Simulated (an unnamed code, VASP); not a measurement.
## Cross-check of TaC between VASP and the unnamed code

Wanted: the spread between two codes on one cell, functional and k mesh. The cell is taken from a series of runs on this material, whose earlier steps may have relaxed, scaled, displaced or heated it; both programs get it as it stands.

Method: plane waves, with VASP 6.6.1 beside it; PBEsol, in the unnamed code.

### Step 1. The starting structure

It takes space group I4/mmm (No. 139, tetragonal). The conventional cell has a = 3.108 Å, b = 3.108 Å, c = 4.451 Å, α = 90.00°, β = 90.00°, γ = 90.00°. C has 6 Ta at 2.20 to 2.23 Å nearest. Ta has 6 C at 2.20 to 2.23 Å nearest. Farther neighbours are not listed.

### Step 2. The unnamed code: zone-centre phonons, PBEsol, pair 1

The unnamed code runs on its PAW soft_1 files.

Second derivatives magnify differences that forces hide, and they need a tight electronic threshold.

input.yaml reads:

```yaml
crystal:
  lattice:
    - [0.0, 2.1975637974, 2.2252924453]
    - [2.1975637974, 0.0, 2.2252924453]
    - [2.1975637974, 2.1975637974, 0.0]
  atoms:
    - { symbol: C, position: [0.5, 0.5, 0.5] }
    - { symbol: Ta, position: [0.0, 0.0, 0.0] }
kpoints:
  mp_grid: { grid: [16, 16, 16] }
hamiltonian:
  xc: pbesol
  pseudopotentials: { kind: paw, paw: { folder: soft_1 }, xc_functional: pbe }
scf:
  occupations: { method: methfessel_paxton, width: 0.2 }
output:
  eigenvalues: true
phonons:
  method: dfpt
```

The run is started by

```console
> dft run input.yaml --threads 4 --pin off --max-ram 10240MiB --backend cpu --events-out ev --progress --plain --runs-dir out
```

Numbers of over 12 decimals in the logs are rounded to 6 here.

The program printed:

```text
zone centre: on kpoints.mp_grid the ground state, and the responses unless they are solved on pairs of k-points, stand on 621 of the mesh's 4096 k-points, reduced under 8 symmetry operations, with k and −k counted as one. Each operation leaves every solved displacement unchanged or reverses it
Engine: dft, aarch64-unknown-linux-gnu
Pseudopotentials: kind: paw
Pseudopotential: C, paw, valence charge 4, recommended cutoff 420 eV (normal), soft_1/C.paw
Pseudopotential: Ta, paw, valence charge 13, recommended cutoff 420 eV (normal), soft_1/Ta.paw
Functional definition: PBEsol
  exchange = pbesol_x
  correlation = pbesol_c
Crystal: 2 atoms, lattice volume = 21.493 Å³
Basis set: ecut = 420 eV, 411 PW (Γ), exchange–correlation on 48×48×48 points (8 copies of the dense FFT grid, shifted against one another)
Bands: 13, of which v1, the nominal top of the filled ones, is band 9 counted from 1 (8 counted from 0)
Symmetry: 16 space group operations
k-points: 621 of 4096 (irreducible under 8 space group operations)
Non-local potential: C, projectors of the file, l = 0: 2, l = 1: 2, l = 2: 1
Non-local potential: Ta, projectors of the file, l = 0: 3, l = 1: 2, l = 2: 2, l = 3: 1
PAW form: soft (Blöchl's): semilocal exchange-correlation on the pseudo side does not see the compensation charge
PAW frozen core: C, regenerated for the run's functional, and the local potential with it (the file was generated under x = pbe(κ = 0.804, μ = 0.219515), c = pbe(β = 0.066725))
PAW frozen core: Ta, regenerated for the run's functional, and the local potential with it (the file was generated under x = pbe(κ = 0.804, μ = 0.219515), c = pbe(β = 0.066725))
PAW one-centre angular grid: C, 110 points (default); XC on 64 Gauss nodes
PAW one-centre angular grid: Ta, 590 points (default); XC on 64 Gauss nodes
Initial density: superposition of atomic densities (chi_scale 0.1, normalization cell, long waves kept (reshape's long-wave potential 0.00 eV rms))
Initial wavefunctions: pseudopotential atomic-orbital guess
Functional: x = pbesol(κ = 0.804, μ = 0.123457), c = pbesol(β = 0.046)
SCF iter   1: F=—  HF=-10056.311288 eV  |F-HF|=—  |Δ(HF+E_count)|=         —  Δρ=1.06e-1  dr2=3.33e0  ethr=3.10e-3  ⟨swp⟩=5.0  Hψ=87216  notcnv=0
automatic band count: the SCF goes on with 17 bands, as 13 were too few: they end inside the smearing window of the response
preconditioner: auto → none  [metal: Δε(μ)=0.040 eV  Ē_g=15.546 eV  σ=0.200 eV  W_gap=0.17  n_scr=8 (ndim 8)  ℏωp=24.0 eV  f_vac=0.000  D(μ)=0.61/eV (n_scr^D=0)  sad-step TF]
SCF iter   2: F=—  HF=-10055.947866 eV  |F-HF|=—  |Δ(HF+E_count)|=   3.63e-1  S|Δr|=    0.00e0  Δρ=7.94e-2  dr2=1.90e0  ethr=3.10e-3  ⟨swp⟩=1.4  Hψ=15797  notcnv=0  defer=310
SCF iter   3: F=—  HF=-10055.480265 eV  |F-HF|=—  |Δ(HF+E_count)|=   4.68e-1  S|Δr|=    0.00e0  Δρ=2.00e-2  dr2=1.17e-1  ethr=3.10e-3  ⟨swp⟩=2.0  Hψ=14698  notcnv=0  defer=310
SCF iter   4: F=—  HF=-10055.449778 eV  |F-HF|=—  |Δ(HF+E_count)|=   3.05e-2  S|Δr|=    0.00e0  Δρ=7.70e-4  dr2=7.72e-5  ethr=6.87e-4  ⟨swp⟩=1.1  Hψ=15250  notcnv=0  defer=1585
SCF iter   5: F=—  HF=-10055.449818 eV  |F-HF|=—  |Δ(HF+E_count)|=   3.99e-5  S|Δr|=    0.00e0  Δρ=1.02e-4  dr2=8.22e-7  ethr=4.54e-7  ⟨swp⟩=2.1  Hψ=12308  notcnv=0  defer=1619
SCF iter   6: F=—  HF=-10055.449818 eV  |F-HF|=—  |Δ(HF+E_count)|=   3.35e-8  S|Δr|=    0.00e0  Δρ=1.46e-5  dr2=2.68e-8  ethr=4.83e-9  ⟨swp⟩=2.6  Hψ=13911  notcnv=0  defer=1686
SCF iter   7: F=—  HF=-10055.449818 eV  |F-HF|=—  |Δ(HF+E_count)|=   3.23e-9  S|Δr|=    0.00e0  Δρ=2.72e-6  dr2=1.22e-9  ethr=1.58e-10  ⟨swp⟩=2.6  Hψ=13675  notcnv=0  defer=1686
SCF iter   8: F=—  HF=-10055.449818 eV  |F-HF|=—  |Δ(HF+E_count)|=  1.00e-10  S|Δr|=    0.00e0  Δρ=2.81e-7  dr2=1.02e-11  ethr=7.17e-12  ⟨swp⟩=1.9  Hψ=10425  notcnv=0  defer=1686
SCF iter   9: F=-10055.449818 eV  HF=-10055.449818 eV  |F-HF|=1.82e-12  |Δ(HF+E_count)|=  1.82e-12  S|Δr|=    0.00e0  Δρ=2.12e-8  dr2=7.42e-14  ethr=1.00e-12  ⟨swp⟩=10.2  Hψ=46976  notcnv=0
SCF 1 converged in 9 iterations: F = -10055.449818 eV  dr2 = 7.42e-14
  greatest PAW one-centre occupation: 0.999 electrons in one spin orbital (limit 2), on the Ta atom at site 1 (counted from 0), in its partial waves of l = 0
DFPT response loops at Γ: preconditioner auto → Kerker (q_TF=auto, 2.624 Å⁻¹) (partly filled bands, converged f_vac=0.000); β = 1.00, the filter's whole step (`scf.mixing.beta` (0.50) is not read by the response loops under this deck's `scf.mixing.preconditioner`; to damp them name `kerker` or `kerker_dos`, under which they read `scf.mixing.beta`, and type it under 1.00, their step now; both keys bind the ground state too); Broyden in place of MSR1
SCF converged after 9 iterations
Stability not checked: this state was not tested for a lower state beside it, because cold or Methfessel-Paxton smearing, or corrected tetrahedra, fill the levels in a way that the test cannot read (fill_not_monotonic; see scf.lower_state_search)
Free energy (F): -10055.449818 eV
Harris-Foulkes:  -10055.449818 eV  (|F-HF|=1.82e-12)
Internal energy: -10055.452373 eV  (E = F + TS)
E sigma→0 (E₀):  -10055.450457 eV
Entropy (-TS):   0.002555 eV (1.278 meV/atom)
Fermi energy:    20.346795 eV
--- Per-component energies (eV) ---
  E_band       = -57.972814
  E_kinetic    = 482.235198
  E_local      = -530.435746  (includes V_loc(G=0)·N_el)
  E_nonlocal   = 15.161945
  E_hartree    = 190.968733
  E_xc         = -367.563444
  E_vxc        = -293.949191  (∫ρ·V_xc dr)
  E_paw        = -8277.555550  (= ΣΔE_a)
  E_vpaw       = -112.922603  (= ΣTr[D̂ρ^β])
  E_aug_tail   = 0.000120  (compensation charges beyond the density's cutoff)
  E_ewald      = -1568.498441
  E_core_change = 0.234813  (= ΣΔE_core)
  E_smearing   = 0.002555  (= −TS)
  E_closure    = 0.000000  (closes the sum)
  Σ components = -10055.449818   (vs F -10055.449818, Δ=0.00e0)
--- Band table (eV; the first three rows and the last of 621) ---
  k-point 0: bands = [... 5 lower, 18.8684, 19.0212, 19.0212, 19.8360, 19.9117, 19.9117, 20.9621, 21.1448, ... 4 higher]
  k-point 1: bands = [... 5 lower, 18.3614, 18.6709, 18.7760, 19.4739, 19.5242, 20.2547, 21.8310, 22.0042, ... 4 higher]
  k-point 2: bands = [... 5 lower, 17.3215, 17.7965, 17.8828, 19.6404, 19.6910, 20.6824, 23.2102, 23.4000, ... 4 higher]
  k-point 620: bands = [... 5 lower, 15.6433, 15.6600, 18.6812, 18.6812, 23.1054, 24.6663, 24.6663, 27.4578, ... 4 higher]
--- Phonons (Γ-DFPT): 4 representative perturbations + reference, on 621 of 4096 k-points (Σ response iterations 12) ---
  k mesh reduced under 8 symmetry operations, with k and −k counted as one. Each operation leaves every solved displacement unchanged or reverses it
  ASR residual: 1.917e-5 → 0.000e0 eV/Å²; symmetrization residual: 2.896e-7 eV/Å²
  ASR residual per site (eV/Å²): 1.92e-5 6.06e-6
  Γ frequencies (cm⁻¹): 0.00 0.00 0.00 550.15 600.25 600.25
  non-analytic LO–TO correction: not included (Born effective charges unavailable; polar crystals: no LO–TO splitting at Γ)
```

It took 22 s on 4 threads of Arm Neoverse V1, shared host; peak memory 0.81 GiB.

(Continued in part 2 of 3.)

[Lines on the potential files, build, host, timing and source positions are cut from VASP's logs without a mark.]

[Logs are printed without paths, hosts, clocks, repeated set-up lines and the standing remarks that a program may print on its own settings, such as how far it seeks lower states.]

[Hosts, paths, dates, database ids (printed as entryN), source tags and the programs' standing remarks are cut or masked in the printed files.]

[VASP runs that did not converge can be left out without a line of their own.]
